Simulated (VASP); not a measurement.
# SrGaSnH (P3m1) in VASP: single point with r2SCAN

Aim: the single point of SrGaSnH with r2SCAN.

Everything below comes from runs of VASP 6.6.1. Logs are shortened: lines on timing, memory, paths and dates and some standing lists are left out, and cuts for length are marked.

**1. The cell of the first run**

Symmetry: P3m1, No. 156, trigonal system. Conventional cell: a = 4.537 Å, b = 4.537 Å, c = 5.257 Å, α = 90.00°, β = 90.00°, γ = 120.00°. Sr (site symmetry 3m) has 3 H at 2.65 Å and 3 Ga at 3.36 Å and 3 Sn at 3.55 Å within 3.6 Å. Ga (site symmetry 3m) has 1 H at 1.72 Å within 2.3 Å. Within 3.9 Å of Sn (site symmetry 3m) lie 3 Ga at 2.72 Å and 6 Sr at 3.55 to 3.88 Å and 6 H at 3.60 to 3.82 Å. Within 2.3 Å of H (site symmetry 3m) lie 1 Ga at 1.72 Å.

**2. Single point, r2SCAN**

POSCAR

```
SrGaSnH
1.0
    4.5368371580      0.0000000000      0.0000000000
   -2.2684185790      3.9290162317      0.0000000000
    0.0000000000      0.0000000000      5.2573314400
Sr Ga Sn H
1 1 1 1
Direct
    0.0000000000      0.0000000000      0.0023999714
    0.6666666667      0.3333333333      0.6006138372
    0.3333333333      0.6666666667      0.4581637261
    0.6666666667      0.3333333333      0.9281224652
```

INCAR.step1

```
SYSTEM = SrGaSnH
ALGO = Normal
EDIFF = 1E-5
ENCUT = 550
GGA = PE
GGA_COMPAT = .False.
ISMEAR = -1
LASPH = .True.
LCHARG = .False.
LREAL = .False.
LWAVE = .True.
NBANDS = 27
NELM = 120
PREC = Accurate
SIGMA = 0.02
```

INCAR.step2

```
SYSTEM = SrGaSnH
ALGO = Normal
EDIFF = 1E-6
ENCUT = 550
GGA_COMPAT = .False.
ISIF = 2
ISMEAR = -1
ISTART = 1
LASPH = .True.
LCHARG = .True.
LELF = .True.
LMIXTAU = .True.
LREAL = .False.
LVHAR = .True.
LWAVE = .False.
METAGGA = R2SCAN
NBANDS = 27
NELM = 120
PREC = Accurate
SIGMA = 0.02
```

KPOINTS

```
k-points
0
Gamma
  6 6 6
  0 0 0
```

Potentials or basis: VASP PAW PBE potentials, release 64 (Sr_sv, Ga_d, Sn_d, H).

Run with:

```sh
$ cat potpaw_PBE.64/Sr_sv/POTCAR potpaw_PBE.64/Ga_d/POTCAR potpaw_PBE.64/Sn_d/POTCAR potpaw_PBE.64/H/POTCAR > POTCAR
$ cp INCAR.step1 INCAR
$ mpirun -np 1 vasp_std > vasp.out
$ cp INCAR.step2 INCAR
$ mpirun -np 1 vasp_std > vasp.out
```

OUTCAR:

```text
SYSTEM = SrGaSnH
   EDIFF = 1E-6
   ENCUT = 550
   ISIF = 2
   ISMEAR = -1
   ISTART = 1
   LASPH = .True.
   LREAL = .False.
   METAGGA = R2SCAN
   NELM = 120
   PREC = Accurate

 ion  position               nearest neighbor table
   1  0.000  0.000  0.002-   4 2.65   4 2.65   4 2.65   2 3.36   2 3.36   2 3.36   3 3.55   3 3.55
                             3 3.55   3 3.88   3 3.88   3 3.88
   2  0.667  0.333  0.601-   4 1.72   3 2.72   3 2.72   3 2.72   1 3.36   1 3.36   1 3.36
   3  0.333  0.667  0.458-   2 2.72   2 2.72   2 2.72   1 3.55   1 3.55   1 3.55   1 3.88   1 3.88
                             1 3.88
   4  0.667  0.333  0.928-   2 1.72   1 2.65   1 2.65   1 2.65

  LATTYP: Found a hexagonal cell.
 ALAT       =     4.5368371580
 C/A-ratio  =     1.1588098177

  Lattice vectors:

 A1 = (   4.5368371580,   0.0000000000,   0.0000000000)
 A2 = (  -2.2684185790,   3.9290162317,   0.0000000000)
 A3 = (   0.0000000000,   0.0000000000,   5.2573314400)

Analysis of symmetry for initial positions (statically):
=====================================================================
 Subroutine PRICEL returns:
 Original cell was already a primitive cell.

 Routine SETGRP: Setting up the symmetry group for a
 hexagonal supercell.

 Subroutine GETGRP returns: Found  6 space group operations
 (whereof  6 operations were pure point group operations)
 out of a pool of 24 trial point group operations.

The static configuration has the point symmetry C_3v.

Analysis of symmetry for dynamics (positions and initial velocities):
=====================================================================
 Subroutine PRICEL returns:
 Original cell was already a primitive cell.

 Routine SETGRP: Setting up the symmetry group for a
 hexagonal supercell.

 Subroutine GETGRP returns: Found  6 space group operations
 (whereof  6 operations were pure point group operations)
 out of a pool of 24 trial point group operations.

The dynamic configuration has the point symmetry C_3v.

 Subroutine INISYM returns: Found  6 space group operations
 (whereof  6 operations are pure point group operations),
 and found     1 'primitive' translations

----------------------------------------------------------------------------------------

                                     Primitive cell

  volume of cell :      93.7135

  direct lattice vectors                    reciprocal lattice vectors
     4.536837158  0.000000000  0.000000000     0.220417874  0.127258319  0.000000000
    -2.268418579  3.929016232  0.000000000     0.000000000  0.254516638  0.000000000
     0.000000000  0.000000000  5.257331440     0.000000000  0.000000000  0.190210568

  length of vectors
     4.536837158  4.536837158  5.257331440     0.254516638  0.254516638  0.190210568

  position of ions in fractional coordinates (direct lattice)
     0.000000000  0.000000000  0.002399971
     0.666666667  0.333333333  0.600613837
     0.333333333  0.666666667  0.458163726
     0.666666667  0.333333333  0.928122465

  ion indices of the primitive-cell ions
   primitive index   ion index
                 1           1
                 2           2
                 3           3
                 4           4

----------------------------------------------------------------------------------------

 KPOINTS: k-points

Automatic generation of k-mesh.
 Grid dimensions read from file:
 generate k-points for:    6    6    6

 Generating k-lattice:

  Cartesian coordinates                     Fractional coordinates (reciprocal lattice)
     0.036736312  0.021209720  0.000000000     0.166666667  0.000000000  0.000000000
     0.000000000  0.042419440  0.000000000     0.000000000  0.166666667  0.000000000
     0.000000000  0.000000000  0.031701761     0.000000000  0.000000000  0.166666667

  Length of vectors
     0.042419440  0.042419440  0.031701761

  Shift w.r.t. Gamma in fractional coordinates (k-lattice)
     0.000000000  0.000000000  0.000000000

 Subroutine IBZKPT returns following result:
 ===========================================

 Found     34 irreducible k-points:

 Following reciprocal coordinates:
            Coordinates               Weight
  0.000000  0.000000  0.000000      1.000000
  0.166667  0.000000  0.000000      6.000000
  0.333333  0.000000  0.000000      6.000000
  0.500000  0.000000  0.000000      3.000000
  0.166667  0.166667  0.000000      6.000000
  0.333333  0.166667  0.000000     12.000000
[... 16 lines left out ...]
  0.500000  0.000000  0.333333      6.000000
  0.166667  0.166667  0.333333     12.000000
 [... further k-points ...]
   k-points           NKPTS =     34   k-points in BZ     NKDIM =     34   number of bands    NBANDS=     27
   number of dos      NEDOS =    301   number of ions     NIONS =      4
   total plane-waves  NPLWV =  51840
   dimension x,y,z NGX =    36 NGY =   36 NGZ =   40
   dimension x,y,z NGXF=    72 NGYF=   72 NGZF=   80
   ions per type =               1   1   1   1
   NGX,Y,Z   is equivalent  to a cutoff of  13.19, 13.19, 12.65 a.u.
   NGXF,Y,Z  is equivalent  to a cutoff of  26.38, 26.38, 25.30 a.u.
 SYSTEM =  SrGaSnH
   PREC   = accura    normal or accurate (medium, high low for compatibility)
   ISTART =      1    job   : 0-new  1-cont  2-samecut
   ICHARG =      0    charge: 1-file 2-atom 10-const
   ISPIN  =      1    spin polarized calculation?
   LNONCOLLINEAR =      F non collinear calculations
   LSORBIT =      F    spin-orbit coupling
   LASPH  =      T    aspherical Exc in radial PAW
   ENCUT  =  550.0 eV  40.42 Ry    6.36 a.u.   8.68  8.68 10.05*2*pi/ulx,y,z
   NELM   =    120;   NELMIN=  2; NELMDL=  0     # of ELM steps
   EDIFF  = 0.1E-05   stopping-criterion for ELM
   LREAL  =      F    real-space projection
[... 7 lines left out ...]
   TEBEG  =    0.0;   TEEND  =   0.0 temperature during run
   PSTRESS=    0.0 pullay stress
   NELECT =      38.0000    total number of electrons
   NUPDOWN=      -1.0000    fix difference up-down
   EMIN   =  10.00;   EMAX   =-10.00  energy-range for DOS
   EFERMI =   0.00;   METHOD = LEGACY
   ISMEAR =    -1;   SIGMA  =   0.02  broadening in eV -4-tet -1-fermi 0-gaus
   EFERMI_NEDOS =   21; number of points for ismear=-14 and -15
   IALGO  =     38    algorithm
   IMIX   =      4    mixing-type and parameters
     AMIX     =   0.40;   BMIX     =  1.00
     AMIX_MAG =   1.60;   BMIX_MAG =  1.00
  volume/ion in A,a.u.               =      23.43       158.10
  Fermi-wavevector in a.u.,A,eV,Ry     =   1.211719  2.289817 19.976929  1.468263
  Thomas-Fermi vector in A             =   2.347226
   LORBIT       =      0    0 simple, 1 ext, 2 COOP (PROOUT), +10 PAW based schemes
   METAGGA = R2SCAN    functional components
   LHFCALC =     F    Hartree Fock is set to
   AEXX    =    0.0000 exact exchange contribution
   IVDW    =     0    specifies the selected vdW correction
   LEPSILON=     F    determine dielectric tensor
   LRPA    =     F    only Hartree local field effects (RPA)
 non-spin polarized calculation
  energy-cutoff  :      550.00
  volume of cell :       93.71
 maximum number of plane-waves:      2780
 NGX is ok and might be reduce to    36
   NGX = 17   NGY = 17   NGZ = 21

 number of electron      37.9999987 magnetization

 Free energy of the ion-electron system (eV)
  ---------------------------------------------------
  ext. energy  EPLUGINS =         0.00000000
  ---------------------------------------------------
  free energy    TOTEN  =       -56.92284490 eV

  energy without entropy =      -56.92284490  energy(sigma->0) =      -56.92284490

 E-fermi :   4.4904     XC(G=0):  -9.8787

 val. band max:        4.1946647729   @ k =   0.0000   0.0000   0.5000
 cond. band min:       4.7723705849   @ k =   0.0000   0.0000   0.5000
 fundamental gap:      0.5777058120
 Fermi energy:         4.4904433031

 k-point     1 :       0.0000    0.0000    0.0000
  band No.  band energies     occupation
      1     -33.2259      2.00000
      2     -17.3297      2.00000
      3     -17.3297      2.00000
      4     -17.2511      2.00000
      5     -17.2511      2.00000
      6     -17.2379      2.00000
[... 19 lines left out ...]
     26       8.5749      0.00000
     27       8.5749      0.00000

 k-point     2 :       0.1667    0.0000    0.0000
  band No.  band energies     occupation
      1     -33.2248      2.00000
      2     -17.3305      2.00000
      3     -17.3274      2.00000
      4     -17.2526      2.00000
      5     -17.2510      2.00000
      6     -17.2365      2.00000
[... 19 lines left out ...]
     26       9.2772      0.00000
     27       9.5035      0.00000

 k-point     3 :       0.3333    0.0000    0.0000
  band No.  band energies     occupation
      1     -33.2225      2.00000
      2     -17.3322      2.00000
      3     -17.3228      2.00000
      4     -17.2554      2.00000
      5     -17.2507      2.00000
      6     -17.2337      2.00000
[... 19 lines left out ...]
     26      10.4011      0.00000
     27      10.6651      0.00000

 k-point     4 :       0.5000    0.0000    0.0000
  band No.  band energies     occupation
      1     -33.2213      2.00000
      2     -17.3330      2.00000
      3     -17.3205      2.00000
      4     -17.2568      2.00000
      5     -17.2505      2.00000
      6     -17.2323      2.00000
[... 19 lines left out ...]
     26      11.3506      0.00000
     27      11.5511      0.00000
[... 516 lines left out ...]
      4     -17.2547      2.00000
      5     -17.2518      2.00000
      6     -17.2324      2.00000
[... 19 lines left out ...]
     26       9.7530      0.00000
     27      10.2818      0.00000

 k-point    23 :       0.5000    0.0000    0.3333
  band No.  band energies     occupation
      1     -33.2211      2.00000
      2     -17.3334      2.00000
      3     -17.3205      2.00000
      4     -17.2556      2.00000
      5     -17.2518      2.00000
      6     -17.2309      2.00000
[... 19 lines left out ...]
     26      10.5347      0.00000
     27      10.5664      0.00000

 k-point    24 :       0.1667    0.1667    0.3333
  band No.  band energies     occupation
      1     -33.2228      2.00000
      2     -17.3309      2.00000
      3     -17.3247      2.00000
      4     -17.2540      2.00000
      5     -17.2521      2.00000
      6     -17.2332      2.00000
[... 19 lines left out ...]
     26       9.7542      0.00000
     27      10.4153      0.00000

 [... further k-points ...]
[... 5 lines left out ...]
  --------------------------------------------------------------------------------------
  -------------------------------------------------------------------------------------
  Total       -1.6356370     -1.6356370     -0.9470705     -0.0000000      0.0000000      0.0000000
  in kB      -27.9637329    -27.9637329    -16.1916285     -0.0000000      0.0000000      0.0000000
  external PRESSURE =     -24.0396981 kB  Pullay stress =       0.0000000 kB

 VOLUME and BASIS-vectors are now :
 -----------------------------------------------------------------------------
  energy-cutoff  :      550.00
  volume of cell :       93.71
      direct lattice vectors                 reciprocal lattice vectors
     4.536837158  0.000000000  0.000000000     0.220417874  0.127258319  0.000000000
    -2.268418579  3.929016232  0.000000000     0.000000000  0.254516638  0.000000000
     0.000000000  0.000000000  5.257331440     0.000000000  0.000000000  0.190210568

 POSITION                                       TOTAL-FORCE (eV/Angst)
 -----------------------------------------------------------------------------------
      0.00000      0.00000      0.01262        -0.000000      0.000000      0.002333
      2.26842      1.30967      3.15763         0.000000     -0.000000     -0.021263
     -0.00000      2.61934      2.40872        -0.000000      0.000000      0.004669
      2.26842      1.30967      4.87945        -0.000000      0.000000      0.014260
 -----------------------------------------------------------------------------------
    total drift:                                0.000000      0.000000     -0.009022

  FREE ENERGIE OF THE ION-ELECTRON SYSTEM (eV)
  ---------------------------------------------------
  free  energy   TOTEN  =       -56.9228449000 eV

  energy  without entropy=      -56.9228448957  energy(sigma->0) =      -56.92284490
```

It took 6.9 min on 1 thread of Intel Xeon 8259CL, shared host; peak memory 0.31 GiB.

Results:

```yaml
Free_energy: -56.9228 eV
Pressure: -2.4 GPa
Largest_force: 0.021 eV/Å
Band_gap_on_the_k_mesh: 0.58 eV
```

Forces on the atoms (eV/Å):
```
Sr   0.000  0.000  0.002
Ga   0.000  0.000 -0.021
Sn   0.000  0.000  0.005
H    0.000  0.000  0.014
```

Stress tensor (GPa, compression positive):
```
-2.80  0.00  0.00
 0.00 -2.80  0.00
 0.00  0.00 -1.62
```

Caveat: the PAW data sets were made with another functional, which shifts forces and pressure a little; spin-orbit coupling is left out, which moves the levels of the heavy elements.
